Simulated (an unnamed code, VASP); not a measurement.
## Na8HF8 in two plane-wave programs

Wanted: the spread between two codes on one cell, functional and k mesh. The structure shown is the end of the unnamed-code relaxation below.

Main program and level: unnamed code; plane waves, with VASP 6.6.1 beside it; electric field gradients at PBE.

**1. Starting point**

The cell holds 17 atoms: 8 Na, 8 F and 1 H. Its edges and angles: a = 6.562 Å, b = 6.562 Å, c = 6.562 Å, α = 90.0°, β = 120.0°, γ = 60.0°. It derives from NaF (Villiaumite). Nearest the centre at fractional (0.259, 0.116, 0.627): H17 at 1.04 Å, F14 at 1.54 Å, F13 at 1.58 Å, Na5 at 2.01 Å, Na6 at 2.05 Å, F11 at 2.15 Å, F15 at 2.17 Å, Na7 at 2.25 Å. The cell carries charge +1.

**2. The unnamed code: relaxation, PBE**

The unnamed code runs on its default PAW (the set named soft_2) files.

This run makes the geometry at which the two programs are then compared.

Input file input.yaml:

```yaml
crystal:
  lattice:
    - [4.64, 0.0, 4.64]
    - [4.64, 4.64, 0.0]
    - [-4.64, 4.64, 0.0]
  atoms:
    - { symbol: Na, position: [0.0, 0.0, 0.0] }
    - { symbol: Na, position: [0.0, 0.5, 0.0] }
    - { symbol: Na, position: [0.5, 0.0, 0.0] }
    - { symbol: Na, position: [0.5, 0.5, 0.0] }
    - { symbol: Na, position: [0.0, 0.0, 0.5] }
    - { symbol: Na, position: [0.0, 0.5, 0.5] }
    - { symbol: Na, position: [0.5, 0.0, 0.5] }
    - { symbol: Na, position: [0.5, 0.5, 0.5] }
    - { symbol: F, position: [0.5, 0.25, 0.25] }
    - { symbol: F, position: [0.5, 0.75, 0.25] }
    - { symbol: F, position: [0.0, 0.25, 0.25] }
    - { symbol: F, position: [0.0, 0.75, 0.25] }
    - { symbol: F, position: [0.5, 0.25, 0.75] }
    - { symbol: F, position: [0.5, 0.75, 0.75] }
    - { symbol: F, position: [0.0, 0.25, 0.75] }
    - { symbol: F, position: [0.0, 0.75, 0.75] }
    - { symbol: H, position: [0.25885, 0.11604, 0.62727] }
total_charge: 1
kpoints:
  mp_grid: { grid: [2, 2, 2] }
scf:
  lower_state_search: "off"
  occupations: { method: fermi_dirac, width: 0.02 }
hamiltonian:
  xc: pbe
output:
  efg: { contact_densities: true, quadrupole_moments_barn: { Na: 0.104 } }
  forces: true
  write_density: true
  write_potential: true
  elf: true
  volumetric_format: npy
relax:
  f_tol: 0.03
  max_steps: 35
```

Started as:

```
> dft run input.yaml --threads 4 --pin off --max-ram 8192MiB --backend cpu --events-out ev --progress --plain --runs-dir out
```

Numbers of over 12 decimals in the logs are rounded to 6 here.

What it wrote:

```text
Engine: dft, aarch64-unknown-linux-gnu
Pseudopotentials: kind: paw
Pseudopotential: Na, paw, valence charge 9, recommended cutoff 420 eV (normal), Na.paw
Pseudopotential: F, paw, valence charge 7, recommended cutoff 420 eV (normal), F.paw
Pseudopotential: H, paw, valence charge 1, recommended cutoff 420 eV (normal), H.paw
Functional definition: PBE
  parameter kappa = 0.804
  parameter beta = 0.066725
  exchange = pbe_x(kappa = kappa, mu = beta*pi^2/3)
  correlation = pbe_c(beta = beta)
Crystal: 17 atoms, lattice volume = 199.795 Å³
Basis set: ecut = 420 eV, 3839 PW (Γ), exchange–correlation on 90×90×90 points (8 copies of the dense FFT grid, shifted against one another)
Bands: 81, of which v1, the nominal top of the filled ones, is band 64 counted from 1 (63 counted from 0)
Symmetry: 1 space group operations
Space group: P1 (ITA 1), of the structure as read, at distance tolerance 5.8e-5 Å
k-points: 8
Non-local potential: Na, projectors of the file, l = 0: 3, l = 1: 2, l = 2: 1
Non-local potential: F, projectors of the file, l = 0: 2, l = 1: 2, l = 2: 1
Non-local potential: H, projectors of the file, l = 0: 2, l = 1: 1
PAW form: soft (Blöchl's): semilocal exchange-correlation on the pseudo side does not see the compensation charge
PAW one-centre angular grid: Na, 110 points (default); XC on 64 Gauss nodes
PAW one-centre angular grid: F, 110 points (default); XC on 64 Gauss nodes
PAW one-centre angular grid: H, 110 points (default); XC on 64 Gauss nodes
Initial density: superposition of atomic densities (neutral atoms scaled as one to the charged cell's electrons: chi_scale 0, normalization atom), corrected by the library's trained network
Initial wavefunctions: pseudopotential atomic-orbital guess
Functional: x = pbe(κ = 0.804, μ = 0.219515), c = pbe(β = 0.066725)
SCF iter   1: F=—  HF=-18396.612558 eV  |F-HF|=—  |Δ(HF+E_count)|=         —  Δρ=3.85e-2  dr2=3.49e0  ethr=1.77e-3  ⟨swp⟩=6.0  Hψ=2213  notcnv=0  defer=6
preconditioner: auto → Resta (q_TF=auto, 2.533 Å⁻¹)  ε∞=2.4  [insulator: Δε(μ)=3.740 eV  Ē_g=23.516 eV  σ=0.020 eV  W_gap=1.00  n_scr=58 (ndim 8)  ℏωp=27.8 eV  f_vac=0.110  D(μ)=0.00/eV (n_scr^D=0)  ε∞_Penn≈2.4]
SCF iter   2: F=—  HF=-18395.479538 eV  |F-HF|=—  |Δ(HF+E_count)|=    1.13e0  Δρ=1.55e-2  dr2=5.10e-1  ethr=1.77e-3  ⟨swp⟩=2.9  Hψ=1013  notcnv=0  defer=77
SCF iter   3: F=—  HF=-18395.281744 eV  |F-HF|=—  |Δ(HF+E_count)|=   1.98e-1  Δρ=8.12e-3  dr2=1.20e-1  ethr=3.98e-4  ⟨swp⟩=2.9  Hψ=1023  notcnv=0  defer=77
SCF iter   4: F=—  HF=-18395.238003 eV  |F-HF|=—  |Δ(HF+E_count)|=   4.37e-2  Δρ=2.41e-3  dr2=1.73e-2  ethr=9.38e-5  ⟨swp⟩=3.0  Hψ=839  notcnv=0  defer=77
SCF iter   5: F=—  HF=-18395.233716 eV  |F-HF|=—  |Δ(HF+E_count)|=   4.29e-3  Δρ=1.71e-3  dr2=4.18e-3  ethr=1.35e-5  ⟨swp⟩=2.0  Hψ=999  notcnv=0  defer=77
SCF iter   6: F=—  HF=-18395.232896 eV  |F-HF|=—  |Δ(HF+E_count)|=   8.21e-4  Δρ=4.56e-4  dr2=2.66e-4  ethr=3.27e-6  ⟨swp⟩=2.0  Hψ=822  notcnv=0  defer=77
SCF iter   7: F=—  HF=-18395.232975 eV  |F-HF|=—  |Δ(HF+E_count)|=   7.91e-5  Δρ=1.48e-4  dr2=3.53e-5  ethr=2.08e-7  ⟨swp⟩=2.0  Hψ=793  notcnv=0  defer=77
SCF iter   8: F=-18395.232981 eV  HF=-18395.232987 eV  |F-HF|=5.91e-6  |Δ(HF+E_count)|=   1.23e-5  Δρ=8.44e-5  dr2=1.00e-5  ethr=1.76e-8  ⟨swp⟩=9.0  Hψ=4665  notcnv=0
SCF 1 converged in 8 iterations: F = -18395.232981 eV  dr2 = 1.00e-5
  greatest PAW one-centre occupation: 0.999 electrons in one spin orbital (limit 2), on the Na atom at site 6 (counted from 0), in its partial waves of l = 0
relax step   1: F+E_penalty+E_count = -18395.23298111 eV  Δ(F+E_penalty+E_count) = +0.000e0 eV  max|allowed force component| = 9.377e-1 eV/Å  Δτ_max = 0.0000 Å  (8 SCF iters, dr2 threshold 2.25e-5 eV, accepted)
Initial density: handed on by an earlier stage of this run
Initial wavefunctions: those handed on with the density
iter 1 solved again at ethr=1.76e-3 eV; its pass at ethr=3.10e-3 eV (dr2=2.25e0 eV) is discarded
SCF iter   1: F=—  HF=-18397.351326 eV  |F-HF|=—  |Δ(HF+E_count)|=         —  Δρ=3.97e-2  dr2=2.28e0  ethr=1.76e-3  ⟨swp⟩=1.0  Hψ=2683  notcnv=0  defer=9
preconditioner: auto → Resta (q_TF=auto, 2.533 Å⁻¹)  ε∞=2.4  [insulator: Δε(μ)=4.223 eV  Ē_g=23.124 eV  σ=0.020 eV  W_gap=1.00  n_scr=58 (ndim 8)  ℏωp=27.8 eV  f_vac=0.133  D(μ)=0.00/eV (n_scr^D=0)  ε∞_Penn≈2.4]
SCF iter   2: F=—  HF=-18396.657445 eV  |F-HF|=—  |Δ(HF+E_count)|=   6.94e-1  Δρ=1.99e-2  dr2=4.97e-1  ethr=1.76e-3  ⟨swp⟩=2.0  Hψ=816  notcnv=0  defer=9
SCF iter   3: F=—  HF=-18396.484524 eV  |F-HF|=—  |Δ(HF+E_count)|=   1.73e-1  Δρ=6.96e-3  dr2=5.40e-2  ethr=3.88e-4  ⟨swp⟩=2.6  Hψ=1253  notcnv=0  defer=76
SCF iter   4: F=—  HF=-18396.470460 eV  |F-HF|=—  |Δ(HF+E_count)|=   1.41e-2  Δρ=1.36e-3  dr2=3.54e-3  ethr=4.22e-5  ⟨swp⟩=2.0  Hψ=1080  notcnv=0  defer=76
[...]
E_aug_tail   = 0.015415  (compensation charges beyond the density's cutoff)
  E_ewald      = -9048.418253
  E_smearing   = -0.000000  (= −TS)
  E_closure    = -0.000000  (closes the sum)
  E_deformation_potential = 13.038115  (in the stress; not in F)
  Σ components = -18398.689416   (vs F -18398.689416, Δ=0.00e0)
--- Forces (eV/Å), atoms counted from 1 ---
  atom   1  Na    -0.00002369    -0.00229813     0.00271241
  atom   2  Na     0.00250197    -0.00012624    -0.00139639
  atom   3  Na     0.02186492    -0.02634263    -0.00570971
  atom   4  Na     0.00030999     0.00471034    -0.00293621
  atom   5  Na     0.00122764     0.00129380     0.00354169
  atom   6  Na     0.00004022     0.00080943    -0.00305702
  atom   7  Na    -0.02822982     0.02284493    -0.01318634
  atom   8  Na     0.00473382     0.00032931    -0.00127271
  atom   9  F     -0.00510650    -0.00385023     0.00044444
  atom  10  F      0.00279606     0.00376155    -0.00062414
  atom  11  F      0.00182071    -0.00099742    -0.00628779
  atom  12  F     -0.00208156     0.00215131     0.00065844
  atom  13  F      0.01082266     0.01127684     0.00511222
  atom  14  F     -0.01819528    -0.01736994     0.01075795
  atom  15  F      0.00055894    -0.00049756    -0.00280274
  atom  16  F      0.00270565    -0.00243962    -0.00036711
  atom  17  H      0.00434261     0.00682521     0.01432125
  max |Σ_I F_I| component: 9.17e-5 eV/Å
--- PAW observables at the nuclei: V_zz in 10²¹ V/m², potentials from the cell's mean, atoms counted from 1 ---
  atom   1  Na V_zz =    +0.582754   η = 0.1098   by run symmetry: allowed   C_q = +1.4655 MHz
            electrostatic potential = -977.147045 V   contact ρ = 5904.239945 e/Å³
  atom   2  Na V_zz =    +0.590900   η = 0.1096   by run symmetry: allowed   C_q = +1.4859 MHz
            electrostatic potential = -977.142852 V   contact ρ = 5904.239831 e/Å³
  atom   3  Na V_zz =    -0.850761   η = 0.8474   by run symmetry: allowed   C_q = -2.1394 MHz
            electrostatic potential = -976.710771 V   contact ρ = 5904.502223 e/Å³
  atom   4  Na V_zz =    -1.068844   η = 0.3528   by run symmetry: allowed   C_q = -2.6878 MHz
            electrostatic potential = -976.651136 V   contact ρ = 5904.227725 e/Å³
  atom   5  Na V_zz =    +0.537682   η = 0.1454   by run symmetry: allowed   C_q = +1.3521 MHz
            electrostatic potential = -977.147563 V   contact ρ = 5904.244197 e/Å³
  atom   6  Na V_zz =    +0.536159   η = 0.1479   by run symmetry: allowed   C_q = +1.3483 MHz
            electrostatic potential = -977.150438 V   contact ρ = 5904.243880 e/Å³
  atom   7  Na V_zz =    -0.851958   η = 0.8485   by run symmetry: allowed   C_q = -2.1424 MHz
            electrostatic potential = -976.711636 V   contact ρ = 5904.503174 e/Å³
  atom   8  Na V_zz =    -1.071543   η = 0.3503   by run symmetry: allowed   C_q = -2.6946 MHz
            electrostatic potential = -976.651272 V   contact ρ = 5904.227401 e/Å³
  atom   9  F  V_zz =    +0.090827   η = 0.2536   by run symmetry: allowed
            electrostatic potential = -735.527378 V   contact ρ = 3125.910315 e/Å³
  atom  10  F  V_zz =    +0.092444   η = 0.1982   by run symmetry: allowed
            electrostatic potential = -735.532047 V   contact ρ = 3125.914935 e/Å³
  atom  11  F  V_zz =    +0.695074   η = 0.0654   by run symmetry: allowed
            electrostatic potential = -735.814186 V   contact ρ = 3126.298198 e/Å³
  atom  12  F  V_zz =    +0.676668   η = 0.0856   by run symmetry: allowed
            electrostatic potential = -735.805564 V   contact ρ = 3126.292055 e/Å³
  atom  13  F  V_zz =   +11.825626   η = 0.0508   by run symmetry: allowed
            electrostatic potential = -733.538340 V   contact ρ = 3126.699673 e/Å³
  atom  14  F  V_zz =   +11.958736   η = 0.0495   by run symmetry: allowed
            electrostatic potential = -733.516592 V   contact ρ = 3126.698263 e/Å³
  atom  15  F  V_zz =    +0.693201   η = 0.0592   by run symmetry: allowed
            electrostatic potential = -735.811367 V   contact ρ = 3126.296989 e/Å³
  atom  16  F  V_zz =    +0.670716   η = 0.0773   by run symmetry: allowed
            electrostatic potential = -735.803713 V   contact ρ = 3126.290957 e/Å³
  atom  17  H  V_zz =    -0.560154   η = 0.8118   by run symmetry: allowed
            electrostatic potential = -33.216292 V   contact ρ = 2.172685 e/Å³
--- Band table (eV; the first three rows and the last of 8) ---
  k-point 0: bands = [... 60 lower, 1.2810, 1.2878, 1.3507, 1.3732, 7.1986, 11.0050, 11.6831, 12.1204, ... 13 higher]
  k-point 1: bands = [... 60 lower, 1.1124, 1.2032, 1.2986, 1.3170, 8.5887, 9.4151, 11.7166, 12.2536, ... 13 higher]
  k-point 2: bands = [... 60 lower, 1.0939, 1.1137, 1.3184, 1.3277, 8.8931, 9.2111, 11.8288, 12.0956, ... 13 higher]
  k-point 7: bands = [... 60 lower, 1.0920, 1.0949, 1.1526, 1.1615, 9.2991, 9.7662, 11.0374, 11.2484, ... 13 higher]
--- Relaxed structure (10 steps of the walk, 10 accepted, 0 SCFs on fresh bases) ---
  F+E_penalty+E_count = -18398.68941617 eV   max|allowed force component| = 2.824e-2 eV/Å
  atoms:
    - { symbol: Na, position: [-0.00785206, -0.00717143, -0.00381631] }
    - { symbol: Na, position: [-0.00781897, 0.514456, -0.00379251] }
    - { symbol: Na, position: [0.486450, 0.00662039, 0.045978] }
    - { symbol: Na, position: [0.486346, 0.506406, -0.00180912] }
    - { symbol: Na, position: [-0.020457, 0.020970, 0.489634] }
    - { symbol: Na, position: [-0.019999, 0.498575, 0.489843] }
    - { symbol: Na, position: [0.488735, 0.00549894, 0.441116] }
    - { symbol: Na, position: [0.485629, 0.506776, 0.487473] }
    - { symbol: F, position: [0.486108, 0.271627, 0.242836] }
    - { symbol: F, position: [0.486302, 0.741718, 0.242939] }
    - { symbol: F, position: [-0.019848, 0.259627, 0.226993] }
    - { symbol: F, position: [-0.00787137, 0.753637, 0.258875] }
    - { symbol: F, position: [0.484429, 0.183917, 0.741980] }
    - { symbol: F, position: [0.483921, 0.831766, 0.741714] }
    - { symbol: F, position: [-0.020901, 0.260177, 0.752677] }
    - { symbol: F, position: [-0.00702425, 0.753213, 0.733572] }
    - { symbol: H, position: [0.482701, 0.00822832, 0.741058] }
```

Wall time 22 s (4 threads of Arm Neoverse V1, shared host); peak memory 0.68 GiB.

Reading the cycles: dr2 is the Hartree energy of the density residual (eV), the measure of convergence; HF is the Harris–Foulkes estimate of the energy, which meets the free energy F at convergence.

(Continued in part 2 of 3.)

[Lines on the potential files, build, host, timing and source positions are cut from VASP's logs without a mark.]

[Logs are printed without paths, hosts, clocks, repeated set-up lines and the standing remarks that a program may print on its own settings, such as how far it seeks lower states.]

[Hosts, paths, dates, database ids (printed as entryN), source tags and the programs' standing remarks are cut or masked in the printed files.]
